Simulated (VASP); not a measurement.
# Hf3Ti: structure and properties in VASP, part 5 of 6

Wanted: the relaxed cell of Hf3Ti and its properties. The cell is invented: other elements were put on sites of a known structure type. It may not be a known or stable phase.

VASP 6.6.1, plane waves and PAW; the level of theory is named at each step.

Still holding for the runs below: The k-mesh is coarse for a metal.

So far. Step 5 (Band structure (PBEsol)): There is no gap at this level. Step 6 (Total and projected DOS (PBEsol)): The finer mesh and the other smearing move the Fermi level by -0.07 eV from the 7×7×2 run, one measure of the sampling error in the zero of the bands above. Of the states within 0.3 eV of the Fermi level, the largest shares in the PAW spheres are Hf d 37 %, Ti d 23 % and Hf p 12 %. The relaxed cell has a = 3.101, c = 9.802 Å (conventional setting).

## 7. Band structure (PBEsol + SOC)

This step: PBEsol, spin-orbit coupling; plane waves and PAW (Hf_pv, Ti_sv); invented cell (VASP 6.6.1).

The mesh alone shows little of the dispersion and can miss band extrema, so KPOINTS_OPT adds a path through the symmetry points after the self-consistent cycle. Spin-orbit coupling needs spinors and the noncollinear program, where each band holds one electron.

The input, INCAR:

```
SYSTEM = Hf3Ti
PREC = Accurate
ENCUT = 400
EDIFF = 1E-06
NELM = 100
ISMEAR = 1
SIGMA = 0.2
LREAL = .FALSE.
ALGO = Normal
GGA = PS
LNONCOLLINEAR = .TRUE.
MAGMOM = 0 0 0 0 0 0 0 0 0 0 0 0
NBANDS = 54
GGA_COMPAT = .FALSE.
LASPH = .TRUE.
LSORBIT = .TRUE.
LMAXMIX = 4
LORBIT = 11
LWAVE = .FALSE.
LCHARG = .FALSE.
KPAR = 2
```

The input, POSCAR:

```
Hf3Ti
1.0
    3.1007638671      0.0000000000      0.0000000000
   -1.5503819285      2.6853402810      0.0000000000
    0.0000000000      0.0000000000      9.8015148450
Hf Ti
3 1
Direct
    0.3333333300      0.6666666700      0.5000000000
    0.0000000000      0.0000000000      0.7596028180
    0.0000000000      0.0000000000      0.2403971820
    0.3333333300      0.6666666700      0.0000000000
```

The input, KPOINTS:

```
Automatic mesh
0
Gamma
6 6 2
0 0 0
```

The input, KPOINTS_OPT:

```
Line mode
16
Line-mode
Reciprocal
  0.00000000   0.00000000   0.00000000 GAMMA
  0.50000000   0.00000000   0.00000000 M

  0.50000000   0.00000000   0.00000000 M
  0.33333333   0.33333333   0.00000000 K

  0.33333333   0.33333333   0.00000000 K
  0.00000000   0.00000000   0.00000000 GAMMA

  0.00000000   0.00000000   0.00000000 GAMMA
  0.00000000   0.00000000   0.50000000 A

  0.00000000   0.00000000   0.50000000 A
  0.50000000   0.00000000   0.50000000 L

  0.50000000   0.00000000   0.50000000 L
  0.33333333   0.33333333   0.50000000 H

  0.33333333   0.33333333   0.50000000 H
  0.00000000   0.00000000   0.50000000 A

  0.50000000   0.00000000   0.50000000 L
  0.50000000   0.00000000   0.00000000 M

  0.33333333   0.33333333   0.00000000 K
  0.33333333   0.33333333   0.50000000 H
```

Potentials, in the order of the species: Hf_pv and Ti_sv (PBE family, release 64).

On the command line:

```console
mpirun -np 2 vasp_ncl
```

The log of the run:

```text
[... set-up lines as in an earlier step ...]
 entering main loop
       N       E                     dE             d eps       ncg     rms          rms(c)
DAV:   1     0.301364538611E+03    0.30136E+03   -0.19358E+04  2168   0.135E+03
DAV:   2    -0.752844393496E+01   -0.30889E+03   -0.29970E+03  2190   0.417E+02
DAV:   3    -0.410267577747E+02   -0.33498E+02   -0.31613E+02  3314   0.101E+02
DAV:   4    -0.443808957316E+02   -0.33541E+01   -0.32671E+01  3064   0.249E+01
DAV:   5    -0.446131443205E+02   -0.23225E+00   -0.23087E+00  3112   0.568E+00    0.102E+02
DAV:   6    -0.457962630339E+02   -0.11831E+01   -0.26089E+01  3300   0.303E+01    0.366E+01
DAV:   7    -0.674281051216E+02   -0.21632E+02   -0.33296E+02  3200   0.982E+01    0.676E+01
DAV:   8    -0.549053963901E+02    0.12523E+02   -0.27377E+01  2564   0.231E+01    0.559E+01
DAV:   9    -0.475881482704E+02    0.73172E+01   -0.73498E+00  3110   0.143E+01    0.266E+01
DAV:  10    -0.423174162209E+02    0.52707E+01   -0.11544E+01  3178   0.358E+01    0.116E+01
DAV:  11    -0.421608008789E+02    0.15662E+00   -0.18562E+00  2920   0.610E+00    0.825E+00
DAV:  12    -0.417772051047E+02    0.38360E+00   -0.10752E+00  3244   0.634E+00    0.351E+00
DAV:  13    -0.418394080738E+02   -0.62203E-01   -0.20629E-01  2956   0.233E+00    0.319E+00
DAV:  14    -0.418407907858E+02   -0.13827E-02   -0.11789E+00  3130   0.614E+00    0.484E+00
DAV:  15    -0.417780479204E+02    0.62743E-01   -0.98892E-01  3060   0.551E+00    0.202E+00
DAV:  16    -0.417651596799E+02    0.12888E-01   -0.27221E-02  2704   0.926E-01    0.156E+00
DAV:  17    -0.417572295726E+02    0.79301E-02   -0.97836E-02  3158   0.175E+00    0.649E-01
DAV:  18    -0.417566793093E+02    0.55026E-03   -0.48836E-03  2796   0.365E-01    0.604E-01
DAV:  19    -0.417551121837E+02    0.15671E-02   -0.71932E-03  3300   0.474E-01    0.701E-02
DAV:  20    -0.417551337584E+02   -0.21575E-04   -0.28654E-04  2802   0.961E-02    0.557E-02
DAV:  21    -0.417551384966E+02   -0.47381E-05   -0.23961E-05  2694   0.315E-02    0.438E-02
DAV:  22    -0.417551329295E+02    0.55670E-05   -0.13643E-04  2994   0.649E-02    0.497E-02
DAV:  23    -0.417551263404E+02    0.65891E-05   -0.29500E-05  2756   0.346E-02    0.172E-02
DAV:  24    -0.417551266288E+02   -0.28837E-06   -0.29270E-06  2428   0.104E-02
   1 F= -.41755127E+02 E0= -.41751028E+02  d E =-.122955E-01  mag=     0.0000    -0.0000     0.0000
 Start KPOINTS_OPT (optional k-point list driver)
k-point batch [1-20\144]
       N       E                     dE             ncg
DAV:   1    -0.609760763430E+04   -0.21776E+05     2168
DAV:   2    -0.123773466188E+05   -0.62797E+04     2224
DAV:   3    -0.130330907688E+05   -0.65574E+03     3326
DAV:   4    -0.131013059238E+05   -0.68215E+02     3104
DAV:   5    -0.131066341200E+05   -0.53282E+01     3240
DAV:   6    -0.131067900327E+05   -0.15591E+00     3082
DAV:   7    -0.131068012518E+05   -0.11219E-01     3240
DAV:   8    -0.131068023829E+05   -0.11311E-02     2722
DAV:   9    -0.131068025490E+05   -0.16607E-03     2320
DAV:  10    -0.131068025733E+05   -0.24270E-04     1972
DAV:  11    -0.131068025773E+05   -0.39905E-05     1784
DAV:  12    -0.131068025779E+05   -0.63009E-06     1668
[...]
k-point batch [141-144\144]
       N       E                     dE             ncg
DAV:   1     0.233928008511E+05   -0.75502E+04      448
DAV:   2     0.222181975808E+05   -0.11746E+04      438
DAV:   3     0.220953397822E+05   -0.12286E+03      656
DAV:   4     0.220822427135E+05   -0.13097E+02      616
DAV:   5     0.220812634823E+05   -0.97923E+00      634
DAV:   6     0.220812464948E+05   -0.16987E-01      578
DAV:   7     0.220812456999E+05   -0.79489E-03      626
DAV:   8     0.220812456827E+05   -0.17183E-04      484
DAV:   9     0.220812456819E+05   -0.80723E-06      442
```

Wall time 3.5 min (2 MPI ranks of Intel Xeon 6975P-C (Granite Rapids), shared host); peak memory 0.74 GiB; 7 min of CPU time.

Parts of OUTCAR (step 7):

```text
   k-points           NKPTS =     20   k-points in BZ     NKDIM =     20   number of bands    NBANDS=     54

   NELECT =      42.0000    total number of electrons

 E-fermi :   5.7623

 k-point     1 :       0.0000    0.0000    0.0000
  band No.  band energies     occupation
    ...
     32       0.7776      1.00000
     33       2.3467      1.00000
     34       2.3467      1.00000
     35       5.7486      0.55782
     36       5.7486      0.55782
     37       5.8190      0.27035
     38       5.8190      0.27035
     39       6.3230     -0.00027
     40       6.3230     -0.00027
     41       6.3653     -0.00009
    ...

  Total       -0.3603627     -0.3603627     -0.2606404     -0.0000000     -0.0000000     -0.0000000
  in kB       -7.0743924     -7.0743924     -5.1167134     -0.0000000     -0.0000000     -0.0000000
  external PRESSURE =      -6.4218327 kB  Pullay stress =       0.0000000 kB

 POSITION                                       TOTAL-FORCE (eV/Angst)
 -----------------------------------------------------------------------------------
     -0.00000      1.79023      4.90076        -0.000000      0.000000      0.000000
      0.00000      0.00000      7.44526        -0.000000     -0.000000      0.013244
      0.00000      0.00000      2.35626        -0.000000     -0.000000     -0.013244
     -0.00000      1.79023      0.00000         0.000000     -0.000000      0.000000
 -----------------------------------------------------------------------------------
    total drift:                                0.000034     -0.000020      0.000000

  FREE ENERGIE OF THE ION-ELECTRON SYSTEM (eV)
  ---------------------------------------------------
  free  energy   TOTEN  =       -41.7551266288 eV

  energy  without entropy=      -41.7428311397  energy(sigma->0) =      -41.75102813

 Spin-Orbit-Coupling matrix elements
 Ion:    1  E_soc:     -1.3668744
 Ion:    2  E_soc:     -1.3797481
 Ion:    3  E_soc:     -1.3797481
 Ion:    4  E_soc:     -0.0085796

 magnetization (x)
# of ion       s       p       d       tot
------------------------------------------
    1        0.000   0.000   0.000   0.000
    2        0.000   0.000  -0.000  -0.000
    3        0.000  -0.000   0.000   0.000
    4        0.000   0.000  -0.000  -0.000
--------------------------------------------------
tot          0.000   0.000  -0.000   0.000

 magnetization (y)
# of ion       s       p       d       tot
------------------------------------------
    1        0.000  -0.000   0.000  -0.000
    2        0.000   0.000   0.000   0.000
    3        0.000   0.000   0.000   0.000
    4        0.000   0.000   0.000   0.000
--------------------------------------------------
tot          0.000   0.000   0.000   0.000

 magnetization (z)
# of ion       s       p       d       tot
------------------------------------------
    1        0.000  -0.000   0.000   0.000
    2       -0.000   0.000   0.000   0.000
    3       -0.000   0.000   0.000   0.000
    4       -0.000   0.000  -0.000  -0.000
--------------------------------------------------
tot         -0.000   0.000   0.000   0.000

[... 6 parts as in an earlier step ...]

[... 10 further parts left out ...]
```

LASPH is switched on together with spin-orbit coupling, so the change from the scalar run holds both.

Numbers from this step:

```
SCF cycles              : 24
bands                   : 54
irreducible k-points    : 20
free energy (TOTEN)     : -41.76 eV
energy at zero smearing : -41.75 eV
Fermi energy            : 5.762 eV
pressure                : -0.6422 GPa
```

On-site spin-orbit energy by atom:

| atom | on-site spin-orbit energy (eV) |
| --- | --- |
| Hf1 | -1.37 |
| Hf2 | -1.38 |
| Hf3 | -1.38 |
| Ti4 | -0.01 |

The electronic bands at the labelled points (eV, zero at the Fermi level; # counts the bands kept):

| point | #13 | #14 | #15 | #16 | #17 | #18 | #19 | #20 |
| --- | --- | --- | --- | --- | --- | --- | --- | --- |
| Γ | 0.56 | 0.56 | 0.60 | 0.60 | 0.70 | 0.70 | 0.89 | 0.89 |
| 0.47 of the way | -0.67 | -0.67 | -0.50 | -0.50 | 0.39 | 0.39 | 0.55 | 0.55 |
| M | -1.02 | -1.02 | -0.67 | -0.67 | 0.46 | 0.46 | 0.75 | 0.75 |
| 0.47 of the way | -0.86 | -0.81 | -0.76 | -0.74 | 0.09 | 0.15 | 0.17 | 0.20 |
| K | -1.46 | -1.40 | -1.38 | -1.22 | -0.37 | -0.20 | -0.12 | -0.02 |
| 0.53 of the way | -0.81 | -0.75 | -0.74 | -0.72 | 0.14 | 0.19 | 0.27 | 0.33 |
| Γ | 0.56 | 0.56 | 0.60 | 0.60 | 0.70 | 0.70 | 0.89 | 0.89 |
| 0.53 of the way | 0.53 | 0.55 | 0.58 | 0.58 | 0.67 | 0.69 | 0.73 | 0.73 |
| A | 0.54 | 0.54 | 0.57 | 0.57 | 0.65 | 0.65 | 0.80 | 0.80 |
| 0.53 of the way | -0.52 | -0.52 | -0.44 | -0.44 | 0.28 | 0.28 | 0.41 | 0.41 |
| L | -1.32 | -1.32 | -1.04 | -1.04 | 0.63 | 0.63 | 1.02 | 1.02 |
| 0.53 of the way | -1.29 | -1.27 | -1.12 | -1.10 | -0.05 | 0.00 | 0.14 | 0.15 |
| H | -1.46 | -1.34 | -1.34 | -1.26 | -0.22 | -0.05 | -0.02 | 0.03 |
| 0.47 of the way | -1.00 | -1.00 | -0.93 | -0.89 | 0.24 | 0.26 | 0.36 | 0.37 |
| A | 0.54 | 0.54 | 0.57 | 0.57 | 0.65 | 0.65 | 0.80 | 0.80 |
| jump to L | -1.32 | -1.32 | -1.04 | -1.04 | 0.63 | 0.63 | 1.02 | 1.02 |
| 0.47 of the way | -1.00 | -0.99 | -0.90 | -0.88 | 0.54 | 0.54 | 0.89 | 1.00 |
| M | -1.02 | -1.02 | -0.67 | -0.67 | 0.46 | 0.46 | 0.75 | 0.75 |
| jump to K | -1.46 | -1.40 | -1.38 | -1.22 | -0.37 | -0.20 | -0.12 | -0.02 |
| 0.47 of the way | -1.47 | -1.37 | -1.36 | -1.24 | -0.32 | -0.15 | -0.09 | 0.00 |
| H | -1.46 | -1.34 | -1.34 | -1.26 | -0.22 | -0.05 | -0.02 | 0.03 |

Of the projections kept (Hf, Ti), the largest for each band there; the rest of the weight can lie on other orbitals:

| point | #13 | #14 | #15 | #16 | #17 | #18 | #19 | #20 |
| --- | --- | --- | --- | --- | --- | --- | --- | --- |
| Γ | Ti 0.84 | Ti 0.84 | Ti 0.88 | Ti 0.88 | Hf 0.60 | Hf 0.60 | Hf 0.50 | Hf 0.50 |
| M | Hf 0.51 | Hf 0.51 | Hf 0.86 | Hf 0.86 | Ti 0.60 | Ti 0.60 | Hf 0.68 | Hf 0.68 |
| K | Hf 0.65 | Hf 0.99 | Hf 0.75 | Hf 0.66 | Hf 0.80 | Hf 0.80 | Hf 0.64 | Hf 0.97 |
| Γ | Ti 0.84 | Ti 0.84 | Ti 0.88 | Ti 0.88 | Hf 0.60 | Hf 0.60 | Hf 0.50 | Hf 0.50 |
| A | Ti 0.78 | Ti 0.78 | Ti 0.79 | Ti 0.79 | Hf 0.63 | Hf 0.63 | Ti 0.54 | Ti 0.54 |
| L | Hf 0.62 | Hf 0.62 | Hf 0.55 | Hf 0.55 | Ti 0.74 | Ti 0.74 | Ti 0.55 | Ti 0.55 |

At these settings, which differ from those of the relaxation, the cell is under a tension of 0.6 GPa.

(Continued in part 6 of 6.)

[Lines on the potential files, build, host, timing and source positions are cut from VASP's logs without a mark.]

[Logs are printed without paths, hosts, clocks, repeated set-up lines and the standing remarks that a program may print on its own settings, such as how far it seeks lower states.]

[Hosts, paths, dates, database ids (printed as entryN), source tags and the programs' standing remarks are cut or masked in the printed files.]

[A measured line is paired with the nearest computed mode of its activity, which favours agreement.]

[In band tables of VASP the shares of atoms and orbitals are scaled to a sum of 1 inside the atoms' spheres.]
